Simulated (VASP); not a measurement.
## A VASP study of Si3N4 (LDA): structure first, properties next

Wanted: the relaxed cell of Si3N4 and its properties. The steps: relaxing cell and atoms (LDA), second relaxation, density, ELF and potential (LDA), band structure (LDA), total and projected DOS (LDA), zone-centre phonons (LDA), field gradients at the nuclei (LDA) and optical spectrum (LDA). The start is a cell from a database of measured crystal structures.

Calculated with VASP 6.6.1; LDA; plane waves and PAW (Si, N).

### 1. Starting point

Before any relaxation, the start is as follows. Symmetry: P6_3/m, No. 176, hexagonal system. The conventional cell has a = 7.604 Å, b = 7.604 Å, c = 2.906 Å, α = 90.00°, β = 90.00°, γ = 120.00°. Si has 4 N at 1.73 to 1.74 Å nearest. Nearest to N lie 3 Si at 1.74 Å. Nearest to N lie 3 Si at 1.73 Å. Farther neighbours and most contacts between anions are not listed.

### 2. Relaxing cell and atoms (LDA)

Properties are meant for the cell that this level of theory prefers, so cell and atoms are relaxed first (ISIF = 3) until forces and stress are small; EDIFFG sets the threshold. LDA, the lowest rung, knows the local density alone.

Contents of INCAR:

```
SYSTEM = Si3N4
PREC = Accurate
ENCUT = 520
EDIFF = 1E-06
NELM = 100
ISMEAR = 0
SIGMA = 0.05
LREAL = .FALSE.
ALGO = Normal
GGA = CA
NBANDS = 46
LORBIT = 11
LWAVE = .FALSE.
LCHARG = .FALSE.
KPAR = 8
IBRION = 2
NSW = 60
ISIF = 3
EDIFFG = -0.01
```

Contents of POSCAR:

```
Si3N4
1.0
    7.6044000000      0.0000000000      0.0000000000
   -3.8022000000      6.5856035805      0.0000000000
    0.0000000000      0.0000000000      2.9063000000
Si N
6 8
Direct
    0.7684770000      0.1745570000      0.2500000000
    0.5939200000      0.7684770000      0.7500000000
    0.8254430000      0.5939200000      0.2500000000
    0.2315230000      0.8254430000      0.7500000000
    0.4060800000      0.2315230000      0.2500000000
    0.1745570000      0.4060800000      0.7500000000
    0.0305000000      0.3302400000      0.2500000000
    0.7002600000      0.0305000000      0.7500000000
    0.6697600000      0.7002600000      0.2500000000
    0.9695000000      0.6697600000      0.7500000000
    0.2997400000      0.9695000000      0.2500000000
    0.3302400000      0.2997400000      0.7500000000
    0.6666666667      0.3333333333      0.2500000000
    0.3333333333      0.6666666667      0.7500000000
```

Contents of KPOINTS:

```
Automatic mesh
0
Gamma
4 4 9
0 0 0
```

PAW data sets: Si and N (LDA family, release 64).

Command:

```bash
$ mpirun -np 8 vasp_std
```

Output:

```text
[banner, memory and clock lines left out]
running    8 mpi-ranks, on    1 nodes
 distrk:  each k-point on    1 cores,    8 groups
 distr:  one band on    1 cores,    1 groups

 POSCAR found type information on POSCAR SiN
 POSCAR found :  2 types and      14 ions
|                                                                             |
|           W    W    AA    RRRRR   N    N  II  N    N   GGGG   !!!           |
|           W    W   A  A   R    R  NN   N  II  NN   N  G    G  !!!           |
|           W    W  A    A  R    R  N N  N  II  N N  N  G       !!!           |
|           W WW W  AAAAAA  RRRRR   N  N N  II  N  N N  G  GGG   !            |
|           WW  WW  A    A  R   R   N   NN  II  N   NN  G    G                |
|           W    W  A    A  R    R  N    N  II  N    N   GGGG   !!!           |
|                                                                             |
|     For optimal performance we recommend to set                             |
|       NCORE = 2 up to number-of-cores-per-socket                            |
|     NCORE specifies how many cores store one orbital (NPAR=cpu/NCORE).      |
|     This setting can greatly improve the performance of VASP for DFT.       |
|     The default, NCORE=1 might be grossly inefficient on modern             |
|     multi-core architectures or massively parallel machines. Do your        |
|     Unfortunately you need to use the default for GW and RPA                |
|     calculations (for HF NCORE is supported but not extensively tested      |
|     yet).                                                                   |
|                                                                             |

 LDA part: xc-table for (Slater(with rela. corr.)+CA(PZ))
 , standard interpolation
 POSCAR, INCAR and KPOINTS ok, starting setup
 FFT: planning ... GRIDC
 FFT: planning ... GRID_SOFT
 FFT: planning ... GRID
 WAVECAR not read
 entering main loop
       N       E                     dE             d eps       ncg     rms          rms(c)
DAV:   1     0.260188745415E+03    0.26019E+03   -0.31592E+04  1840   0.129E+03
DAV:   2    -0.123371856624E+03   -0.38356E+03   -0.36367E+03  2350   0.261E+02
DAV:   3    -0.144377343553E+03   -0.21005E+02   -0.20851E+02  2336   0.643E+01
DAV:   4    -0.144669349638E+03   -0.29201E+00   -0.29106E+00  2304   0.812E+00
DAV:   5    -0.144676309567E+03   -0.69599E-02   -0.69527E-02  2266   0.121E+00    0.300E+01
DAV:   6    -0.127020028167E+03    0.17656E+02   -0.62288E+01  2216   0.309E+01    0.142E+01
DAV:   7    -0.126721308929E+03    0.29872E+00   -0.30388E+00  2360   0.633E+00    0.609E+00
DAV:   8    -0.126556044822E+03    0.16526E+00   -0.18224E-01  2214   0.197E+00    0.227E+00
DAV:   9    -0.126523061061E+03    0.32984E-01   -0.35615E-02  2336   0.903E-01    0.285E-01
DAV:  10    -0.126523496435E+03   -0.43537E-03   -0.30553E-03  2298   0.249E-01    0.164E-01
DAV:  11    -0.126523532796E+03   -0.36361E-04   -0.38401E-04  2152   0.986E-02    0.390E-02
DAV:  12    -0.126523532271E+03    0.52539E-06   -0.32918E-05  2314   0.248E-02    0.173E-02
DAV:  13    -0.126523532129E+03    0.14234E-06   -0.61592E-06  2128   0.127E-02
   1 F= -.12652353E+03 E0= -.12652353E+03  d E =-.126524E+03
 curvature:   0.00 expect dE= 0.000E+00 dE for cont linesearch  0.000E+00
 trial: gam= 0.00000 g(F)=  0.834E-03 g(S)=  0.711E-01 ort = 0.000E+00 (trialstep = 0.100E+01)
 search vector abs. value=  0.719E-01
 bond charge predicted
       N       E                     dE             d eps       ncg     rms          rms(c)
DAV:   1    -0.126617595852E+03   -0.94064E-01   -0.29783E+00  2094   0.945E+00    0.257E+00
DAV:   2    -0.126516307036E+03    0.10129E+00   -0.30884E-01  2106   0.242E+00    0.800E-01
DAV:   3    -0.126510151550E+03    0.61555E-02   -0.27185E-02  2202   0.669E-01    0.286E-01
DAV:   4    -0.126508659577E+03    0.14920E-02   -0.21129E-03  2220   0.194E-01    0.138E-01
DAV:   5    -0.126508344591E+03    0.31499E-03   -0.34004E-04  2272   0.767E-02    0.609E-02
DAV:   6    -0.126508321934E+03    0.22657E-04   -0.75146E-05  2296   0.363E-02    0.133E-02
DAV:   7    -0.126508319265E+03    0.26686E-05   -0.94794E-06  2264   0.132E-02    0.639E-03
DAV:   8    -0.126508319311E+03   -0.45447E-07   -0.33771E-07  1296   0.267E-03
   2 F= -.12650832E+03 E0= -.12650832E+03  d E =0.152128E-01
[... from here on, the cycles between the ionic steps are left out ...]
   3 F= -.12653863E+03 E0= -.12653863E+03  d E =-.151005E-01
   4 F= -.12653863E+03 E0= -.12653863E+03  d E =-.150972E-01
   5 F= -.12653891E+03 E0= -.12653891E+03  d E =-.278789E-03
   6 F= -.12653917E+03 E0= -.12653917E+03  d E =-.542259E-03
   7 F= -.12653934E+03 E0= -.12653934E+03  d E =-.172441E-03
   8 F= -.12653944E+03 E0= -.12653944E+03  d E =-.269077E-03
   9 F= -.12653955E+03 E0= -.12653955E+03  d E =-.105542E-03
 trial-energy change:   -0.000106  1 .order   -0.000105   -0.000140   -0.000070
 step:   0.9927(harm=  0.9927)  dis= 0.00164  next Energy=  -126.539582 (dE=-0.141E-03)
 bond charge predicted
       N       E                     dE             d eps       ncg     rms          rms(c)
DAV:   1    -0.126539616384E+03   -0.70010E-04   -0.11781E-02  1864   0.540E-01    0.473E-02
DAV:   2    -0.126539594089E+03    0.22296E-04   -0.25443E-04  2352   0.744E-02    0.208E-02
DAV:   3    -0.126539582373E+03    0.11716E-04   -0.25104E-05  2258   0.255E-02    0.936E-03
DAV:   4    -0.126539580326E+03    0.20465E-05   -0.58162E-06  2140   0.116E-02    0.359E-03
DAV:   5    -0.126539580163E+03    0.16313E-06   -0.61931E-07  1260   0.413E-03
  10 F= -.12653958E+03 E0= -.12653958E+03  d E =-.139501E-03
 curvature:  -1.21 expect dE=-0.822E-04 dE for cont linesearch -0.204E-07
 trial: gam= 0.19783 g(F)=  0.441E-04 g(S)=  0.241E-04 ort =-0.342E-05 (trialstep = 0.594E+00)
 search vector abs. value=  0.938E-04
 reached required accuracy - stopping structural energy minimisation
```

The job ended after 3.8 min (8 MPI ranks of AMD EPYC 7R43, shared host; peak memory 2.3 GiB; 30 min of CPU time).

Lines that name or quote the potential files are left out of all logs, and their timing lines are given in words.

OUTCAR, selected parts (step 2):

```text
ion  position               nearest neighbor table
   1  0.768  0.175  0.250-  13 1.73   8 1.74   8 1.74   7 1.74   3 3.00   5 3.00   2 3.05   2 3.05
                             6 3.05   6 3.05
   2  0.594  0.768  0.750-  14 1.73   9 1.74   9 1.74   8 1.74   6 3.00   4 3.00   1 3.05   1 3.05
                             3 3.05   3 3.05
   3  0.825  0.594  0.250-  13 1.73  10 1.74  10 1.74   9 1.74   1 3.00   5 3.00   4 3.05   4 3.05
                             2 3.05   2 3.05
   4  0.232  0.825  0.750-  14 1.73  11 1.74  11 1.74  10 1.74   6 3.00   2 3.00   5 3.05   5 3.05
                             3 3.05   3 3.05
   5  0.406  0.232  0.250-  13 1.73  12 1.74  12 1.74  11 1.74   3 3.00   1 3.00   4 3.05   4 3.05
                             6 3.05   6 3.05
   6  0.175  0.406  0.750-  14 1.73   7 1.74   7 1.74  12 1.74   4 3.00   2 3.00   1 3.05   1 3.05
                             5 3.05   5 3.05
   7  0.031  0.330  0.250-   6 1.74   6 1.74   1 1.74
   8  0.700  0.031  0.750-   1 1.74   1 1.74   2 1.74
   9  0.670  0.700  0.250-   2 1.74   2 1.74   3 1.74
  10  0.969  0.670  0.750-   3 1.74   3 1.74   4 1.74
  11  0.300  0.969  0.250-   4 1.74   4 1.74   5 1.74
  12  0.330  0.300  0.750-   5 1.74   5 1.74   6 1.74
  13  0.667  0.333  0.250-   1 1.73   3 1.73   5 1.73
  14  0.333  0.667  0.750-   4 1.73   6 1.73   2 1.73

  LATTYP: Found a hexagonal cell.
 ALAT       =     7.6044000000
 C/A-ratio  =     0.3821866288

 Subroutine GETGRP returns: Found 12 space group operations
 (whereof  6 operations were pure point group operations)

The static configuration has the point symmetry S_6 .
 The point group associated with its full space group is C_6h.

 Found     20 irreducible k-points:

   k-points           NKPTS =     20   k-points in BZ     NKDIM =     20   number of bands    NBANDS=     46

   dimension x,y,z NGX =    60 NGY =   60 NGZ =   24
   dimension x,y,z NGXF=   120 NGYF=  120 NGZF=   48

   ENCUT  =  520.0 eV  38.22 Ry    6.18 a.u.  14.14 14.14  5.40*2*pi/ulx,y,z

   NELECT =      64.0000    total number of electrons

 k-points in reciprocal lattice and weights: Automatic mesh
   0.00000000  0.00000000  0.00000000       0.007
   0.25000000  0.00000000  0.00000000       0.042
   0.50000000  0.00000000  0.00000000       0.021
   0.25000000  0.25000000  0.00000000       0.042
   0.00000000  0.00000000  0.11111111       0.014
   0.25000000  0.00000000  0.11111111       0.083
   0.50000000  0.00000000  0.11111111       0.042
   0.25000000  0.25000000  0.11111111       0.083
   0.00000000  0.00000000  0.22222222       0.014
[...]
0.50000000  0.00000000  0.44444444       0.042
   0.25000000  0.25000000  0.44444444       0.083

 average (electrostatic) potential at core
       1 -83.7421       2 -83.7421       3 -83.7421       4 -83.7421       5 -83.7421
       6 -83.7421       7 -60.6108       8 -60.6108       9 -60.6108      10 -60.6108
      11 -60.6108      12 -60.6108      13 -60.2670      14 -60.2670

 E-fermi :   7.0356

 k-point     1 :       0.0000    0.0000    0.0000
  band No.  band energies     occupation
    ...
     28       5.4224      2.00000
     29       5.4224      2.00000
     30       6.2710      2.00000
     31       6.3727      2.00000
     32       6.5502      2.00000
     33      10.9608      0.00000
     34      11.4352      0.00000
     35      11.5988      0.00000
     36      11.5988      0.00000
     37      11.9337      0.00000
    ...

 k-point     2 :       0.2500    0.0000    0.0000
  band No.  band energies     occupation
    ...
     28       5.1390      2.00000
     29       5.3719      2.00000
     30       6.1937      2.00000
     31       6.3286      2.00000
     32       6.5322      2.00000
     33      11.1100      0.00000
     34      11.4465      0.00000
     35      11.6208      0.00000
     36      11.7015      0.00000
     37      12.1247      0.00000
    ...

 k-point     3 :       0.5000    0.0000    0.0000
  band No.  band energies     occupation
    ...
     28       5.0285      2.00000
     29       5.3606      2.00000
     30       5.9657      2.00000
     31       6.4109      2.00000
     32       6.4902      2.00000
     33      11.2967      0.00000
     34      11.3902      0.00000
     35      11.5306      0.00000
     36      11.9896      0.00000
     37      12.3790      0.00000
    ...

  Total        0.0516710      0.0516710     -0.0405336     -0.0000000      0.0000000      0.0000000
  in kB        0.5755408      0.5755408     -0.4514859     -0.0000001      0.0000000      0.0000000
  external PRESSURE =       0.2331986 kB  Pullay stress =       0.0000000 kB

  energy-cutoff  :      520.00
  volume of cell :      143.84
      direct lattice vectors                 reciprocal lattice vectors
     7.577165824  0.000000001 -0.000000000     0.131975467  0.076196072 -0.000000000
    -3.788582913  6.562018092 -0.000000000    -0.000000000  0.152392143 -0.000000000
    -0.000000000  0.000000000  2.892925887     0.000000000  0.000000000  0.345670798

 POSITION                                       TOTAL-FORCE (eV/Angst)
 -----------------------------------------------------------------------------------
      5.15659      1.14119      0.72323         0.005103     -0.007381      0.000000
      1.59000      5.03634      2.16969         0.008944      0.000728     -0.000000
      4.01057      3.89515      0.72323         0.003841      0.008110     -0.000000
     -1.36801      5.42083      2.16969        -0.005103      0.007381     -0.000000
      2.19859      1.52568      0.72323        -0.008944     -0.000728      0.000000
     -0.22199      2.66687      2.16969        -0.003841     -0.008110      0.000000
     -1.02723      2.16705      0.72323         0.001698     -0.008301      0.000000
      5.18683      0.19392      2.16969         0.008037     -0.002680     -0.000000
      2.42548      4.58888      0.72323         0.006339      0.005621     -0.000000
      4.81582      4.39496      2.16969        -0.001698      0.008301     -0.000000
     -1.39824      6.36810      0.72323        -0.008037      0.002680      0.000000
      1.36311      1.97314      2.16969        -0.006339     -0.005621      0.000000
      3.78858      2.18734      0.72323         0.000000      0.000000     -0.000000
     -0.00000      4.37468      2.16969         0.000000      0.000000      0.000000
 -----------------------------------------------------------------------------------
    total drift:                                0.000000      0.000000      0.000000

  FREE ENERGIE OF THE ION-ELECTRON SYSTEM (eV)
  ---------------------------------------------------
  free  energy   TOTEN  =      -126.5395801631 eV

  energy  without entropy=     -126.5395801631  energy(sigma->0) =     -126.53958016

 reached required accuracy - stopping structural energy minimisation

 total charge
# of ion       s       p       d       tot
------------------------------------------
    1        0.684   1.001   0.000   1.685
    2        0.684   1.001   0.000   1.685
    3        0.684   1.001   0.000   1.685
    4        0.684   1.001   0.000   1.685
    5        0.684   1.001   0.000   1.685
    6        0.684   1.001   0.000   1.685
    7        1.209   2.712   0.000   3.921
    8        1.209   2.712   0.000   3.921
    9        1.209   2.712   0.000   3.921
   10        1.209   2.712   0.000   3.921
   11        1.209   2.712   0.000   3.921
   12        1.209   2.712   0.000   3.921
   13        1.213   2.725   0.000   3.937
   14        1.213   2.725   0.000   3.937
--------------------------------------------------
tot         13.784  27.723   0.000  41.508

[... 3 further parts left out ...]
```

CONTCAR:

```
Si3N4
   1.00000000000000
     7.5771658243192901    0.0000000014843061   -0.0000000000000000
    -3.7885829134450915    6.5620180917676372   -0.0000000000000000
    -0.0000000000000000    0.0000000000000000    2.8929258871137398
  Si              N
     6     8
Direct
     0.7674982123532843    0.1739084410387487    0.2500000000000000
     0.5935897713145357    0.7674982123532843    0.7500000000000000
     0.8260915589612513    0.5935897713145356    0.2500000000000000
     0.2325017876467155    0.8260915589612513    0.7500000000000000
     0.4064102286854642    0.2325017876467155    0.2500000000000000
     0.1739084410387487    0.4064102286854642    0.7500000000000000
     0.0295514522083141    0.3302420084708920    0.2500000000000000
     0.6993094437374223    0.0295514522083141    0.7500000000000000
     0.6697579915291082    0.6993094437374223    0.2500000000000000
     0.9704485477916857    0.6697579915291082    0.7500000000000000
     0.3006905562625778    0.9704485477916858    0.2500000000000000
     0.3302420084708920    0.3006905562625778    0.7500000000000000
     0.6666666667000030    0.3333333332999970    0.2500000000000000
     0.3333333332999970    0.6666666667000030    0.7500000000000000
```

The gap is read on the k-mesh alone, so it is an upper bound where the band edges lie off the mesh. The run keeps the 12 symmetry operations of its start, so it cannot find a distortion of lower symmetry.

Relaxation path:

| step | energy less that of the first step (eV) | largest force (eV/Å) | pressure (GPa) | volume (Å³) |
| --- | --- | --- | --- | --- |
| 1 | 0.0000 | 0.0497 | -2.88 | 145.55 |
| 2 | 0.0152 | 0.0839 | 4.29 | 141.65 |
| 3 | -0.0151 | 0.0295 | 0.00 | 143.92 |
| 4 | -0.0151 | 0.0298 | 0.05 | 143.89 |
| 5 | -0.0154 | 0.0221 | 0.05 | 143.88 |
| 6 | -0.0156 | 0.0368 | 0.05 | 143.87 |
| 7 | -0.0158 | 0.0208 | 0.00 | 143.89 |
| 8 | -0.0159 | 0.0191 | -0.08 | 143.92 |
| 9 | -0.0160 | 0.0139 | -0.03 | 143.88 |
| 10 | -0.0160 | 0.0090 | 0.02 | 143.84 |

| conventional cell, symmetrised | before | after | change |
| --- | --- | --- | --- |
| a (Å) | 7.604 | 7.577 | -0.4 % |
| b (Å) | 7.604 | 7.577 | -0.4 % |
| c (Å) | 2.906 | 2.893 | -0.5 % |
| volume (Å³/atom) | 10.40 | 10.27 | -1.2 % |

The relaxed structure:

```
Si N
1.0
     7.57717    0.00000    0.00000
    -3.78858    6.56202    0.00000
     0.00000    0.00000    2.89293
Si N
6 8
Cartesian
  5.1566 1.1412 0.7232
  1.5900 5.0363 2.1697
  4.0106 3.8951 0.7232
  -1.3680 5.4208 2.1697
  2.1986 1.5257 0.7232
  -0.2220 2.6669 2.1697
  -1.0272 2.1671 0.7232
  5.1868 0.1939 2.1697
  2.4255 4.5889 0.7232
  4.8158 4.3950 2.1697
  -1.3982 6.3681 0.7232
  1.3631 1.9731 2.1697
  3.7886 2.1873 0.7232
  0.0000 4.3747 2.1697
```

Numbers from this step:

| Quantity | Value |
| --- | --- |
| electrons | 64 |
| bands | 46 |
| irreducible k-points | 20 |
| symmetry operations | 12 |
| free energy (TOTEN) | -126.5396 eV |
| Fermi energy | 7.036 eV |
| pressure | 0.02332 GPa |
| metallic | no |
| valence top at k | 0, 0, 0.1111 |
| conduction bottom at k | 0, 0, 0 |
| least direct gap at k | 0, 0, 0 |
| SCF cycles over all ionic steps | 60 |
| gap on the k-mesh | 4.228 eV |
| least direct gap on the k-mesh | 4.411 eV |

It ends with a largest force of 0.009 eV/Å and a pressure of 0.02 GPa. The volume lies -1.2 % from that of the database's start, which holds the thermal and zero-point expansion of its experiment.

[end of part 1 of 7]

[Lines on the potential files, build, host, timing and source positions are cut from VASP's logs without a mark.]

[Logs are printed without paths, hosts, clocks, repeated set-up lines and the standing remarks that a program may print on its own settings, such as how far it seeks lower states.]

[Hosts, paths, dates, database ids (printed as entryN), source tags and the programs' standing remarks are cut or masked in the printed files.]

[A measured line is paired with the nearest computed mode of its activity, which favours agreement.]

[In band tables of VASP the shares of atoms and orbitals are scaled to a sum of 1 inside the atoms' spheres.]
